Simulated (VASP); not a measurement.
# AlAs (F-43m) in VASP: a series of runs

The runs below take AlAs through single point, with PBE-based global hybrid with 60 % exact exchange, PBE-based global hybrid with 75 % exact exchange, HF.

Program: VASP 6.6.1. These are calculated values, not measurements. Logs are shortened: lines on timing, memory, paths and dates and some standing lists are left out, and cuts for length are marked.

## 1. The cell of the first run

The structure is cubic, space group F-43m (No. 216). The conventional cell has a = 5.661 Å, b = 5.661 Å, c = 5.661 Å, α = 90.00°, β = 90.00°, γ = 90.00°. Al (site symmetry -43m) has 4 As at 2.45 Å within 3.2 Å. As (site symmetry -43m) has 4 Al at 2.45 Å within 3.2 Å.

## 2. Single point, PBE-based global hybrid with 60 % exact exchange

The input, POSCAR:

```
AlAs
1.0
    0.0000000000      2.8304000000      2.8304000000
    2.8304000000      0.0000000000      2.8304000000
    2.8304000000      2.8304000000      0.0000000000
Al As
1 1
Direct
    0.0000000000      0.0000000000      0.0000000000
    0.2500000000      0.2500000000      0.2500000000
```

The input, INCAR.step1:

```
SYSTEM = AlAs
PREC = Accurate
ENCUT = 400
EDIFF = 1E-5
ISMEAR = 0
SIGMA = 0.01
LREAL = .FALSE.
LASPH = .TRUE.
NELM = 120
ALGO = Normal
ISIF = 2
LWAVE = .TRUE.
NBANDS = 11
GGA = PE
GGA_COMPAT = .FALSE.
LUSENCCL = .FALSE.
```

The input, INCAR.step2:

```
SYSTEM = AlAs
PREC = Accurate
ENCUT = 400
EDIFF = 1E-6
ISMEAR = 0
SIGMA = 0.01
LREAL = .FALSE.
LASPH = .TRUE.
NELM = 120
ALGO = Normal
ISIF = 2
LWAVE = .FALSE.
LCHARG = .TRUE.
GGA = PE
LHFCALC = .TRUE.
AEXX = 0.6
PRECFOCK = Normal
LELF = .TRUE.
LVHAR = .TRUE.
NBANDS = 11
ISTART = 1
GGA_COMPAT = .FALSE.
LUSENCCL = .FALSE.
```

The input, KPOINTS:

```
Automatic mesh
0
G
  6 6 6
  0 0 0
```

Potentials or basis: VASP PAW PBE potentials, release 64 (Al, As).

Command:

```console
$ cat potpaw_PBE.64/Al/POTCAR potpaw_PBE.64/As/POTCAR > POTCAR
$ cp INCAR.step1 INCAR
$ mpirun -np 1 vasp_std > vasp.out
$ cp INCAR.step2 INCAR
$ mpirun -np 1 vasp_std > vasp.out
```

OUTCAR:

```text
SYSTEM = AlAs
   PREC = Accurate
   ENCUT = 400
   EDIFF = 1E-6
   ISMEAR = 0
   LREAL = .FALSE.
   LASPH = .TRUE.
   NELM = 120
   ISIF = 2
   GGA = PE
   LHFCALC = .TRUE.
   AEXX = 0.6
   PRECFOCK = Normal
   ISTART = 1

 ion  position               nearest neighbor table
   1  0.000  0.000  0.000-   2 2.45   2 2.45   2 2.45   2 2.45
   2  0.250  0.250  0.250-   1 2.45   1 2.45   1 2.45   1 2.45

  LATTYP: Found a face centered cubic cell.
 ALAT       =     5.6608000000

  Lattice vectors:

 A1 = (   0.0000000000,   2.8304000000,   2.8304000000)
 A2 = (   2.8304000000,   0.0000000000,   2.8304000000)
 A3 = (   2.8304000000,   2.8304000000,   0.0000000000)

Analysis of symmetry for initial positions (statically):
=====================================================================
 Subroutine PRICEL returns:
 Original cell was already a primitive cell.

 Routine SETGRP: Setting up the symmetry group for a
 face centered cubic supercell.

 Subroutine GETGRP returns: Found 24 space group operations
 (whereof 24 operations were pure point group operations)
 out of a pool of 48 trial point group operations.

The static configuration has the point symmetry T_d .

Analysis of symmetry for dynamics (positions and initial velocities):
=====================================================================
 Subroutine PRICEL returns:
 Original cell was already a primitive cell.

 Routine SETGRP: Setting up the symmetry group for a
 face centered cubic supercell.

 Subroutine GETGRP returns: Found 24 space group operations
 (whereof 24 operations were pure point group operations)
 out of a pool of 48 trial point group operations.

The dynamic configuration has the point symmetry T_d .

 Subroutine INISYM returns: Found 24 space group operations
 (whereof 24 operations are pure point group operations),
 and found     1 'primitive' translations

----------------------------------------------------------------------------------------

                                     Primitive cell

  volume of cell :      45.3496

  direct lattice vectors                    reciprocal lattice vectors
     0.000000000  2.830400000  2.830400000    -0.176653477  0.176653477  0.176653477
     2.830400000  0.000000000  2.830400000     0.176653477 -0.176653477  0.176653477
     2.830400000  2.830400000  0.000000000     0.176653477  0.176653477 -0.176653477

  length of vectors
     4.002790067  4.002790067  4.002790067     0.305972797  0.305972797  0.305972797

  position of ions in fractional coordinates (direct lattice)
     0.000000000  0.000000000  0.000000000
     0.250000000  0.250000000  0.250000000

  ion indices of the primitive-cell ions
   primitive index   ion index
                 1           1
                 2           2

----------------------------------------------------------------------------------------

 KPOINTS: Automatic mesh

Automatic generation of k-mesh.
 Grid dimensions read from file:
 generate k-points for:    6    6    6

 Generating k-lattice:

  Cartesian coordinates                     Fractional coordinates (reciprocal lattice)
    -0.029442246  0.029442246  0.029442246     0.166666667  0.000000000  0.000000000
     0.029442246 -0.029442246  0.029442246     0.000000000  0.166666667  0.000000000
     0.029442246  0.029442246 -0.029442246     0.000000000  0.000000000  0.166666667

  Length of vectors
     0.050995466  0.050995466  0.050995466

  Shift w.r.t. Gamma in fractional coordinates (k-lattice)
     0.000000000  0.000000000  0.000000000

 Subroutine IBZKPT returns following result:
 ===========================================

 Found     16 irreducible k-points:

 Following reciprocal coordinates:
            Coordinates               Weight
  0.000000  0.000000  0.000000      1.000000
  0.166667  0.000000  0.000000      8.000000
  0.333333  0.000000  0.000000      8.000000
  0.500000  0.000000  0.000000      4.000000
  0.166667  0.166667  0.000000      6.000000
  0.333333  0.166667  0.000000     24.000000
[... 8 lines left out ...]
 -0.333333  0.333333  0.166667     24.000000
 -0.333333  0.500000  0.166667     12.000000
   k-points           NKPTS =     16   k-points in BZ     NKDIM =    216   number of bands    NBANDS=     11
   number of dos      NEDOS =    301   number of ions     NIONS =      2
   total plane-waves  NPLWV =  21952
   dimension x,y,z NGX =    28 NGY =   28 NGZ =   28
   dimension x,y,z NGXF=    56 NGYF=   56 NGZF=   56
   ions per type =               1   1
   NGX,Y,Z   is equivalent  to a cutoff of  11.63, 11.63, 11.63 a.u.
   NGXF,Y,Z  is equivalent  to a cutoff of  23.26, 23.26, 23.26 a.u.
 SYSTEM =  AlAs
   PREC   = accura    normal or accurate (medium, high low for compatibility)
   ISTART =      1    job   : 0-new  1-cont  2-samecut
   ICHARG =      0    charge: 1-file 2-atom 10-const
   ISPIN  =      1    spin polarized calculation?
   LNONCOLLINEAR =      F non collinear calculations
   LSORBIT =      F    spin-orbit coupling
   LASPH  =      T    aspherical Exc in radial PAW
   ENCUT  =  400.0 eV  29.40 Ry    5.42 a.u.   6.53  6.53  6.53*2*pi/ulx,y,z
   NELM   =    120;   NELMIN=  2; NELMDL=  0     # of ELM steps
   EDIFF  = 0.1E-05   stopping-criterion for ELM
   LREAL  =      F    real-space projection
   EDIFFG = 0.1E-04   stopping-criterion for IOM
   NSW    =      0    number of steps for IOM
   IBRION =     -1    ionic relax: 0-MD 1-quasi-New 2-CG
   NFREE  =      0    steps in history (QN), initial steepest desc. (CG)
   ISIF   =      2    stress and relaxation
   ISYM   =      3    0-nonsym 1-usesym 2-fastsym
   POTIM  = 0.5000    time-step for ionic-motion
   TEBEG  =    0.0;   TEEND  =   0.0 temperature during run
   PSTRESS=    0.0 pullay stress
   NELECT =       8.0000    total number of electrons
   NUPDOWN=      -1.0000    fix difference up-down
   EMIN   =  10.00;   EMAX   =-10.00  energy-range for DOS
   EFERMI =   0.00;   METHOD = LEGACY
   ISMEAR =     0;   SIGMA  =   0.01  broadening in eV -4-tet -1-fermi 0-gaus
   EFERMI_NEDOS =   21; number of points for ismear=-14 and -15
   IALGO  =     38    algorithm
   IMIX   =      1    mixing-type and parameters
     AMIX     =   0.40;   BMIX     =  1.00
     AMIX_MAG =   1.60;   BMIX_MAG =  1.00
  volume/ion in A,a.u.               =      22.67       153.02
  Fermi-wavevector in a.u.,A,eV,Ry     =   0.918150  1.735052 11.469706  0.843000
  Thomas-Fermi vector in A             =   2.043199
   LORBIT       =      0    0 simple, 1 ext, 2 COOP (PROOUT), +10 PAW based schemes
   GGA     = PE    functional components
   LHFCALC =     T    Hartree Fock is set to
   PRECFOCK=normal    Normal, Fast or Accurate (Low or Medium for compatibility)
   ENCUT4O =  -1.0   cutoff for four orbital integrals eV
   NKREDX  =     1    reduce k-point grid by
   NKREDY  =     1    reduce k-point grid by
   NKREDZ  =     1    reduce k-point grid by
   AEXX    =    0.6000 exact exchange contribution
   HFSCREEN=    0.0000 screening length (either q_TF or 0.3 A-1)
   HFSCREENC=   0.0000 screening length for correlation (either q_TF or 0.3 A-1)
   ENCUTFOCK=  -1.0 apply spherical cutoff to Coloumb kernel
   IVDW    =     0    specifies the selected vdW correction
   LEPSILON=     F    determine dielectric tensor
   LRPA    =     F    only Hartree local field effects (RPA)
 non-spin polarized calculation
 Gauss-broadening in eV      SIGMA  =   0.01
  energy-cutoff  :      400.00
  volume of cell :       45.35
 maximum number of plane-waves:       869
 NGX is ok and might be reduce to    28
  NGX = 20; NGY = 20; NGZ = 20

 number of electron       7.9999999 magnetization

 Free energy of the ion-electron system (eV)
  ---------------------------------------------------
  ext. energy  EPLUGINS =         0.00000000
  ---------------------------------------------------
  free energy    TOTEN  =       -15.65913970 eV

  energy without entropy =      -15.65913970  energy(sigma->0) =      -15.65913970

 E-fermi :   1.9396     XC(G=0):  -4.5483

 val. band max:        1.8512735633   @ k =   0.0000   0.0000   0.0000
 cond. band min:       6.6075856659   @ k =   0.5000   0.5000   0.0000
 fundamental gap:      4.7563121026
 Fermi energy:         1.9396356474

 k-point     1 :       0.0000    0.0000    0.0000
  band No.  band energies     occupation
      1     -13.0868      2.00000
      2       1.8513      2.00000
      3       1.8513      2.00000
      4       1.8513      2.00000
      5       7.6975      0.00000
      6      10.0210      0.00000
      7      10.0210      0.00000
      8      10.0210      0.00000
      9      14.8312      0.00000
     10      15.2949      0.00000
     11      15.2949      0.00000

 k-point     2 :       0.1667    0.0000    0.0000
  band No.  band energies     occupation
      1     -12.7395      2.00000
      2      -0.5857      2.00000
      3       1.5403      2.00000
      4       1.5403      2.00000
      5       8.4320      0.00000
      6      10.5429      0.00000
      7      10.5429      0.00000
      8      11.0172      0.00000
      9      14.3429      0.00000
     10      14.3429      0.00000
     11      15.8180      0.00000

 k-point     3 :       0.3333    0.0000    0.0000
  band No.  band energies     occupation
      1     -11.8501      2.00000
      2      -3.7502      2.00000
      3       1.0378      2.00000
      4       1.0378      2.00000
      5       7.8312      0.00000
      6      10.6622      0.00000
      7      10.6622      0.00000
      8      13.5712      0.00000
      9      15.3411      0.00000
     10      15.3411      0.00000
     11      15.4987      0.00000

 k-point     4 :       0.5000    0.0000    0.0000
  band No.  band energies     occupation
      1     -11.2164      2.00000
      2      -5.1983      2.00000
      3       0.8295      2.00000
      4       0.8295      2.00000
      5       7.5544      0.00000
      6      10.4228      0.00000
      7      10.4228      0.00000
      8      13.6441      0.00000
      9      17.6157      0.00000
     10      18.3272      0.00000
     11      18.3272      0.00000

 k-point     5 :       0.1667    0.1667    0.0000
  band No.  band energies     occupation
      1     -12.6219      2.00000
      2      -0.4270      2.00000
      3       0.9181      2.00000
      4       0.9181      2.00000
      5       8.7702      0.00000
      6       9.6858      0.00000
      7      11.5811      0.00000
      8      11.5811      0.00000
      9      12.8374      0.00000
     10      15.8575      0.00000
     11      16.9201      0.00000
[... 99 lines left out ...]
 k-point    13 :       0.5000    0.5000    0.0000
  band No.  band energies     occupation
      1     -10.4696      2.00000
      2      -5.0609      2.00000
      3      -0.8508      2.00000
      4      -0.8508      2.00000
      5       6.6076      0.00000
      6       7.5246      0.00000
      7      17.2138      0.00000
      8      17.2138      0.00000
      9      18.5091      0.00000
     10      19.2557      0.00000
     11      19.2557      0.00000

 k-point    14 :       0.5000    0.3333    0.1667
  band No.  band energies     occupation
      1     -11.1499      2.00000
      2      -3.9629      2.00000
      3      -1.4731      2.00000
      4      -0.1276      2.00000
      5       9.1656      0.00000
      6      10.2793      0.00000
      7      10.9441      0.00000
      8      14.2826      0.00000
      9      15.6553      0.00000
     10      17.3838      0.00000
     11      19.6123      0.00000

 k-point    15 :      -0.3333    0.3333    0.1667
  band No.  band energies     occupation
      1     -10.6577      2.00000
      2      -4.6416      2.00000
      3      -2.0432      2.00000
      4      -0.5950      2.00000
      5       9.4349      0.00000
      6      10.3402      0.00000
      7      12.7940      0.00000
      8      13.5377      0.00000
      9      14.8070      0.00000
     10      18.1774      0.00000
     11      19.5662      0.00000

 k-point    16 :      -0.3333    0.5000    0.1667
  band No.  band energies     occupation
      1     -10.4363      2.00000
      2      -4.7569      2.00000
      3      -1.7630      2.00000
      4      -1.4055      2.00000
      5       8.5732      0.00000
      6       9.6736      0.00000
      7      13.3835      0.00000
      8      14.0408      0.00000
      9      17.4156      0.00000
     10      19.1165      0.00000
     11      19.4217      0.00000

------------------------ aborting loop because EDIFF is reached ----------------------------------------

  FORCE on cell =-STRESS in cart. coord.  units (eV):
  Direction    XX          YY          ZZ          XY          YZ          ZX
  --------------------------------------------------------------------------------------
  -------------------------------------------------------------------------------------
  Total       -0.6901858     -0.6901858     -0.6901858      0.0000000     -0.0000000      0.0000000
  in kB      -24.3839005    -24.3839005    -24.3839005      0.0000000     -0.0000000      0.0000000
  external PRESSURE =     -24.3839005 kB  Pullay stress =       0.0000000 kB

 VOLUME and BASIS-vectors are now :
 -----------------------------------------------------------------------------
  energy-cutoff  :      400.00
  volume of cell :       45.35
      direct lattice vectors                 reciprocal lattice vectors
     0.000000000  2.830400000  2.830400000    -0.176653477  0.176653477  0.176653477
     2.830400000  0.000000000  2.830400000     0.176653477 -0.176653477  0.176653477
     2.830400000  2.830400000  0.000000000     0.176653477  0.176653477 -0.176653477

 POSITION                                       TOTAL-FORCE (eV/Angst)
 -----------------------------------------------------------------------------------
      0.00000      0.00000      0.00000        -0.000000      0.000000     -0.000000
      1.41520      1.41520      1.41520         0.000000     -0.000000      0.000000
 -----------------------------------------------------------------------------------
    total drift:                                0.000000      0.000000      0.000000

  FREE ENERGIE OF THE ION-ELECTRON SYSTEM (eV)
  ---------------------------------------------------
  free  energy   TOTEN  =       -15.6591396961 eV

  energy  without entropy=      -15.6591396961  energy(sigma->0) =      -15.65913970
```

It took 2.7 min on 1 × NVIDIA H100 80GB with 1 thread of AMD EPYC 7R13 (Zen 3), shared host; peak memory 1.2 GiB.

What came out:

```yaml
Free_energy: -15.6591 eV
Pressure: -2.4 GPa
Band_gap_on_the_k_mesh: 4.76 eV (least direct gap 5.85 eV)
```

Levels at points of the mesh, in eV from the valence-band top:
| k point | band 1 | band 2 | band 3 | band 4 | band 5 | band 6 | band 7 | band 8 |
| --- | --- | --- | --- | --- | --- | --- | --- | --- |
| (0.00, 0.00, 0.00) | -14.94 | 0.00 | 0.00 | 0.00 | 5.85 | 8.17 | 8.17 | 8.17 |
| (0.50, 0.00, 0.00) | -13.07 | -7.05 | -1.02 | -1.02 | 5.70 | 8.57 | 8.57 | 11.79 |
| (0.50, 0.50, 0.00) | -12.32 | -6.91 | -2.70 | -2.70 | 4.76 | 5.67 | 15.36 | 15.36 |

Caveat: the PAW data sets were made with another functional, which shifts forces and pressure a little. A k mesh can miss the band edges.

## 3. Single point, PBE-based global hybrid with 75 % exact exchange

POSCAR is that of step 2.

The input, INCAR.step1:

```
PREC = Accurate ; ENCUT = 400
EDIFF = 1E-5 ; ISMEAR = 0
SIGMA = 0.01 ; LREAL = F
LASPH = T ; NELM = 120
ALGO = Normal ; ISIF = 2
LWAVE = T ; GGA = PE
NBANDS = 11 ; GGA_COMPAT = F
LUSENCCL = F
```

The input, INCAR.step2:

```
PREC = Accurate ; ENCUT = 400
EDIFF = 1E-6 ; ISMEAR = 0
SIGMA = 0.01 ; LREAL = F
LASPH = T ; NELM = 120
ALGO = Normal ; ISIF = 2
LWAVE = F ; LCHARG = T
GGA = PE ; LHFCALC = T
AEXX = 0.75 ; PRECFOCK = Normal
LELF = T ; LVHAR = T
ISTART = 1 ; NBANDS = 11
GGA_COMPAT = F ; LUSENCCL = F
```

The input, KPOINTS:

```
regular mesh
0
Gamma
  6 6 6
```

Potentials or basis: VASP PAW PBE potentials, release 64 (Al, As).

Command:

```console
$ cat potpaw_PBE.64/Al/POTCAR potpaw_PBE.64/As/POTCAR > POTCAR
$ cp INCAR.step1 INCAR
$ mpirun -np 1 vasp_std > vasp.out
$ cp INCAR.step2 INCAR
$ mpirun -np 1 vasp_std > vasp.out
```

Wall time 2.8 min (1 × NVIDIA H100 80GB with 1 thread of AMD EPYC 7R13 (Zen 3), shared host); peak memory 1.2 GiB.

It converged, with:

| Property | Result |
| --- | --- |
| Free energy | -17.4829 eV |
| Pressure | -3.6 GPa |
| Band gap on the k mesh | 5.65 eV (least direct gap 6.73 eV) |

Levels at points of the mesh, in eV from the valence-band top:
```csv
k point,band 1,band 2,band 3,band 4,band 5,band 6,band 7,band 8
"(0.00, 0.00, 0.00)",-15.70,0.00,0.00,0.00,6.73,9.20,9.20,9.20
"(0.50, 0.00, 0.00)",-13.71,-7.43,-1.06,-1.06,6.53,9.60,9.60,12.82
"(0.50, 0.50, 0.00)",-12.91,-7.34,-2.81,-2.81,5.65,6.47,16.65,16.65
```

Caveat: the cell stands under tension; the PAW data sets were made with another functional, which shifts forces and pressure a little. A k mesh can miss the band edges.

(Part 1 of 2 ends here.)
